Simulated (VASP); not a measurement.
# BiSb (R3m) in VASP: dielectric tensor with PBEsol

Aim: the dielectric tensor of BiSb with PBEsol.

All numbers are computed with VASP 6.6.1; they aren't measurements. Logs are shortened: lines on timing, memory, paths and dates and some standing lists are left out, and cuts for length are marked.

## Step 1: The cell of the first run

Symmetry: R3m, No. 160, trigonal system. The conventional cell has a = 4.453 Å, b = 4.453 Å, c = 11.925 Å, α = 90.00°, β = 90.00°, γ = 120.00°. Sb (site symmetry 3m) has 6 Bi at 3.01 to 3.53 Å within 4.0 Å. Within 4.0 Å of Bi (site symmetry 3m) lie 6 Sb at 3.01 to 3.53 Å.

## Step 2: Dielectric tensor, PBEsol

File INCAR:

```
SYSTEM = BiSb
ALGO     = Normal         ! electronic algorithm
EDIFF    = 1E-8           ! SCF threshold, eV
ENCUT    = 400            ! plane-wave cutoff, eV
GGA      = PS             ! functional
GGA_COMPAT= .False.      
ISIF     = 2              ! what is computed and relaxed
ISMEAR   = 0              ! smearing method
LASPH    = .True.         ! aspherical terms in the spheres
LCHARG   = .False.        ! write CHGCAR
LEPSILON = .True.         ! dielectric tensor by DFPT
LREAL    = .False.        ! projectors in reciprocal space
LWAVE    = .False.        ! write WAVECAR
NELM     = 120            ! most SCF steps
PREC     = Accurate       ! precision mode
SIGMA    = 0.01           ! smearing width, eV
```

File KPOINTS:

```
k-points
0
Gamma
  4 4 4
  0 0 0
```

File POSCAR:

```
BiSb
1.0
    4.7339560000      0.0000000000      0.0000000000
    2.6399807585      3.9294835545      0.0000000000
    2.6399807585      1.4068144757      3.6690208552
Sb Bi
1 1
Direct
    0.7680310000      0.7680310000      0.7680310000
    0.2319670000      0.2319670000      0.2319670000
```

Potentials or basis: VASP PAW PBE potentials, release 64 (Sb, Bi_d).

Started as:

```
cat potpaw_PBE.64/Sb/POTCAR potpaw_PBE.64/Bi_d/POTCAR > POTCAR
mpirun -np 1 vasp_std > vasp.out
```

OUTCAR:

```text
SYSTEM = BiSb
   EDIFF = 1E-8
   ENCUT = 400
   GGA = PS
   ISIF = 2
   ISMEAR = 0
   LASPH = .True.
   LEPSILON = .True.
   LREAL = .False.
   NELM = 120
   PREC = Accurate

 ion  position               nearest neighbor table
   1  0.768  0.768  0.768-   2 3.01   2 3.01   2 3.01   2 3.53   2 3.53   2 3.53
   2  0.232  0.232  0.232-   1 3.01   1 3.01   1 3.01   1 3.53   1 3.53   1 3.53

  LATTYP: Found a trigonal (rhomboedric) cell.
 ALAT       =     4.7339560000
 COS(alpha) =     0.5576690528

  Lattice vectors:

 A1 = (   4.7339560000,   0.0000000000,   0.0000000000)
 A2 = (   2.6399807585,   3.9294835545,   0.0000000000)
 A3 = (   2.6399807585,   1.4068144757,   3.6690208552)

Analysis of symmetry for initial positions (statically):
=====================================================================
 Subroutine PRICEL returns:
 Original cell was already a primitive cell.

 Routine SETGRP: Setting up the symmetry group for a
 trigonal (rhombohedral) supercell.

 Subroutine GETGRP returns: Found  6 space group operations
 (whereof  6 operations were pure point group operations)
 out of a pool of 12 trial point group operations.

The static configuration has the point symmetry C_3v.

Analysis of symmetry for dynamics (positions and initial velocities):
=====================================================================
 Subroutine PRICEL returns:
 Original cell was already a primitive cell.

 Routine SETGRP: Setting up the symmetry group for a
 trigonal (rhombohedral) supercell.

 Subroutine GETGRP returns: Found  6 space group operations
 (whereof  6 operations were pure point group operations)
 out of a pool of 12 trial point group operations.

The dynamic configuration has the point symmetry C_3v.

 Subroutine INISYM returns: Found  6 space group operations
 (whereof  6 operations are pure point group operations),
 and found     1 'primitive' translations

----------------------------------------------------------------------------------------

                                     Primitive cell

  volume of cell :      68.2511

  direct lattice vectors                    reciprocal lattice vectors
     4.733956000  0.000000000  0.000000000     0.211239817 -0.141919172 -0.097577834
     2.639980759  3.929483554  0.000000000     0.000000000  0.254486369 -0.097577834
     2.639980759  1.406814476  3.669020855     0.000000000  0.000000000  0.272552280

  length of vectors
     4.733956000  4.733956000  4.733956000     0.272552280  0.272552280  0.272552280

  position of ions in fractional coordinates (direct lattice)
     0.768031000  0.768031000  0.768031000
     0.231967000  0.231967000  0.231967000

  ion indices of the primitive-cell ions
   primitive index   ion index
                 1           1
                 2           2

----------------------------------------------------------------------------------------

 KPOINTS: k-points

Automatic generation of k-mesh.
 Grid dimensions read from file:
 generate k-points for:    4    4    4

 Generating k-lattice:

  Cartesian coordinates                     Fractional coordinates (reciprocal lattice)
     0.052809954 -0.035479793 -0.024394458     0.250000000  0.000000000  0.000000000
     0.000000000  0.063621592 -0.024394458     0.000000000  0.250000000  0.000000000
     0.000000000  0.000000000  0.068138070     0.000000000  0.000000000  0.250000000

  Length of vectors
     0.068138070  0.068138070  0.068138070

  Shift w.r.t. Gamma in fractional coordinates (k-lattice)
     0.000000000  0.000000000  0.000000000

 Subroutine IBZKPT returns following result:
 ===========================================

 Found     13 irreducible k-points:

 Following reciprocal coordinates:
            Coordinates               Weight
  0.000000  0.000000  0.000000      1.000000
  0.250000 -0.000000  0.000000      6.000000
  0.500000 -0.000000  0.000000      3.000000
  0.250000  0.250000 -0.000000      6.000000
  0.500000  0.250000 -0.000000     12.000000
 -0.250000  0.250000 -0.000000      6.000000
  0.500000  0.500000 -0.000000      3.000000
  0.250000  0.250000  0.250000      2.000000
  0.500000  0.250000  0.250000      6.000000
[... 25 lines left out ...]
   NSW    =      0    number of steps for IOM
   IBRION =     -1    ionic relax: 0-MD 1-quasi-New 2-CG
   NFREE  =      0    steps in history (QN), initial steepest desc. (CG)
   ISIF   =      2    stress and relaxation
   ISYM   =      2    0-nonsym 1-usesym 2-fastsym
   POTIM  = 0.5000    time-step for ionic-motion
   TEBEG  =    0.0;   TEEND  =   0.0 temperature during run
   PSTRESS=    0.0 pullay stress
   NELECT =      20.0000    total number of electrons
   NUPDOWN=      -1.0000    fix difference up-down
   EMIN   =  10.00;   EMAX   =-10.00  energy-range for DOS
   EFERMI =   0.00;   METHOD = LEGACY
   ISMEAR =     0;   SIGMA  =   0.01  broadening in eV -4-tet -1-fermi 0-gaus
   EFERMI_NEDOS =   21; number of points for ismear=-14 and -15
   IALGO  =     38    algorithm
   IMIX   =      4    mixing-type and parameters
     AMIX     =   0.40;   BMIX     =  1.00
     AMIX_MAG =   1.60;   BMIX_MAG =  1.00
  volume/ion in A,a.u.               =      34.13       230.29
  Fermi-wavevector in a.u.,A,eV,Ry     =   1.087380  2.054851 16.087479  1.182396
  Thomas-Fermi vector in A             =   2.223539
   LORBIT       =      0    0 simple, 1 ext, 2 COOP (PROOUT), +10 PAW based schemes
   GGA     = PS    functional components
   LHFCALC =     F    Hartree Fock is set to
   AEXX    =    0.0000 exact exchange contribution
   IVDW    =     0    specifies the selected vdW correction
   LEPSILON=     T    determine dielectric tensor
   LRPA    =     F    only Hartree local field effects (RPA)
 non-spin polarized calculation
 Gauss-broadening in eV      SIGMA  =   0.01
  energy-cutoff  :      400.00
  volume of cell :       68.25
 maximum number of plane-waves:      1249
 NGX is ok and might be reduce to    32
   NGX = 15   NGY = 15   NGZ = 15

--------------------------------------- Ionic step        1  -------------------------------------------

 number of electron      19.9999999 magnetization

 E-fermi :   5.7030     XC(G=0):  -9.4925

 val. band max:        5.6560896123   @ k =   0.5000  -0.0000   0.0000
 cond. band min:       6.0353181936   @ k =   0.5000  -0.0000   0.0000
 fundamental gap:      0.3792285813
 Fermi energy:         5.7030361121

 k-point     1 :       0.0000    0.0000    0.0000
  band No.  band energies     occupation
      1     -16.7393      2.00000
      2     -16.7393      2.00000
      3     -16.7315      2.00000
      4     -16.7236      2.00000
      5     -16.7236      2.00000
      6      -6.6335      2.00000
      7      -0.1489      2.00000
      8       4.3529      2.00000
      9       4.7615      2.00000
     10       4.7615      2.00000
     11       8.2422      0.00000
     12       8.8549      0.00000
     13       8.8549      0.00000
     14      11.6077      0.00000
[... 190 lines left out ...]
      1     -16.7419      2.00000
      2     -16.7419      2.00000
      3     -16.7292      2.00000
      4     -16.7200      2.00000
      5     -16.7200      2.00000
      6      -5.5868      2.00000
      7      -2.8207      2.00000
      8       5.2456      2.00000
      9       5.2456      2.00000
     10       5.3283      2.00000
     11       6.7345      0.00000
     12       6.7345      0.00000
     13       7.1443      0.00000
     14      12.7786      0.00000

  FORCE on cell =-STRESS in cart. coord.  units (eV):
  Direction    XX          YY          ZZ          XY          YZ          ZX
  --------------------------------------------------------------------------------------
  -------------------------------------------------------------------------------------
  Total       -0.9695557     -0.6928293     -0.6349640     -0.2059470     -0.0754574     -0.1416007
  in kB      -22.7600639    -16.2639835    -14.9056109     -4.8345506     -1.7713414     -3.3240398
  external PRESSURE =     -17.9765528 kB  Pullay stress =       0.0000000 kB

 VOLUME and BASIS-vectors are now :
 -----------------------------------------------------------------------------
  energy-cutoff  :      400.00
  volume of cell :       68.25
      direct lattice vectors                 reciprocal lattice vectors
     4.733956000  0.000000000  0.000000000     0.211239817 -0.141919172 -0.097577834
     2.639980759  3.929483554  0.000000000     0.000000000  0.254486369 -0.097577834
     2.639980759  1.406814476  3.669020855     0.000000000  0.000000000  0.272552280

 POSITION                                       TOTAL-FORCE (eV/Angst)
 -----------------------------------------------------------------------------------
      7.69100      4.09844      2.81792         0.124647      0.066423      0.045670
      2.32290      1.23785      0.85109        -0.124647     -0.066423     -0.045670
 -----------------------------------------------------------------------------------
    total drift:                               -0.000909     -0.000485     -0.000333

  FREE ENERGIE OF THE ION-ELECTRON SYSTEM (eV)
  ---------------------------------------------------
  free  energy   TOTEN  =        -8.9135151463 eV

  energy  without entropy=       -8.9135151463  energy(sigma->0) =       -8.91351515

 HEAD OF MICROSCOPIC STATIC DIELECTRIC TENSOR (INDEPENDENT PARTICLE, excluding Hartree and local field effects)
 ------------------------------------------------------
         247.504188   113.747662    78.208253
         113.747662    94.663931    41.676251
          78.208253    41.676251    62.704039
 ------------------------------------------------------

 Free energy of the ion-electron system (eV)
  ---------------------------------------------------
  ---------------------------------------------------
  free energy    TOTEN  =       -45.99299129 eV

  energy without entropy =      -45.99299129

------------------------ aborting loop because EDIFF is reached ----------------------------------------

--------------------------------------- Ionic step        2  -------------------------------------------

------------------------ aborting loop because EDIFF is reached ----------------------------------------

--------------------------------------- Ionic step        3  -------------------------------------------

 Free energy of the ion-electron system (eV)
  ---------------------------------------------------
  ---------------------------------------------------
  free energy    TOTEN  =       -11.59961340 eV

  energy without entropy =      -11.59961340

------------------------ aborting loop because EDIFF is reached ----------------------------------------

 PIEZOELECTRIC TENSOR FIELD DIRECTION 3  (e Angst)
 -----------------------------------------------------------------------------
    -2.10123 -1.57745 -1.91805           (  0.01470 -0.03080  0.03635)
    -1.57745  0.01835 -1.02210           ( -0.03080  0.05608  0.01937)
    -1.91812 -1.02214 -0.70040           (  0.03635  0.01937  0.02872)

 PIEZOELECTRIC TENSOR FIELD DIRECTION 3  (C/m^2)
 -----------------------------------------------------------------------------
    -0.49326 -0.37030 -0.45026
    -0.37030  0.00431 -0.23994
    -0.45027 -0.23995 -0.16442

 MACROSCOPIC STATIC DIELECTRIC TENSOR (including local field effects in DFT)
 ------------------------------------------------------
         236.239875   108.575256    74.651917
         108.575256    90.349668    39.781122
          74.651917    39.781122    59.843077
 ------------------------------------------------------

 PIEZOELECTRIC TENSOR (including local field effects)  for field in x, y, z        (e  Angst)
          XX          YY          ZZ          XY          YZ          ZX
  --------------------------------------------------------------------------------
  x    -7.83203    -0.49191     0.71769    -4.47019    -1.57733    -3.07353
  y    -3.06661    -1.36911     0.38245    -3.12585    -0.95410    -1.57733
  z    -2.10848     0.01094    -0.68934    -1.57733    -1.02115    -1.91622

 PIEZOELECTRIC TENSOR (including local field effects)  for field in x, y, z        (C/m^2)
          XX          YY          ZZ          XY          YZ          ZX
  --------------------------------------------------------------------------------
  x    -1.83855    -0.11547     0.16847    -1.04937    -0.37027    -0.72150
  y    -0.71988    -0.32140     0.08978    -0.73378    -0.22397    -0.37027
  z    -0.49496     0.00257    -0.16182    -0.37027    -0.23971    -0.44983

 BORN EFFECTIVE CHARGES (including local field effects) (in |e|, cummulative output)
 ---------------------------------------------------------------------------------
 ion    1
    1    -0.21376     0.76757     0.52775
    2     0.76757    -1.24513     0.28123
    3     0.52775     0.28123    -1.46080
 ion    2
    1     0.21376    -0.76757    -0.52775
    2    -0.76757     1.24513    -0.28123
    3    -0.52775    -0.28123     1.46080
```

Run time: 4 min. Hardware: 1 thread of AMD EPYC (Zen 4), shared host; peak memory 0.19 GiB.

What came out:

```
Band gap on the k mesh                  : 0.38 eV
Electronic dielectric tensor (diagonal) : 236.24, 90.35, 59.84
Born charges (mean of the diagonal)     : Sb -0.97; Bi +0.97 e
```

Electronic dielectric tensor:
```
236.24 108.58  74.65
108.58  90.35  39.78
 74.65  39.78  59.84
```

Born effective charge tensors (e):
atom 1, Sb
```
-0.21  0.77  0.53
 0.77 -1.25  0.28
 0.53  0.28 -1.46
```
atom 2, Bi
```
 0.21 -0.77 -0.53
-0.77  1.25 -0.28
-0.53 -0.28  1.46
```

Caveat: the k points lie up to 0.43 Å⁻¹ apart; the gap is small at this level, which inflates the dielectric constant; the PAW data sets were made with another functional, which shifts forces and pressure a little; spin-orbit coupling is left out, which moves the levels of the heavy elements. A k mesh can miss the band edges.
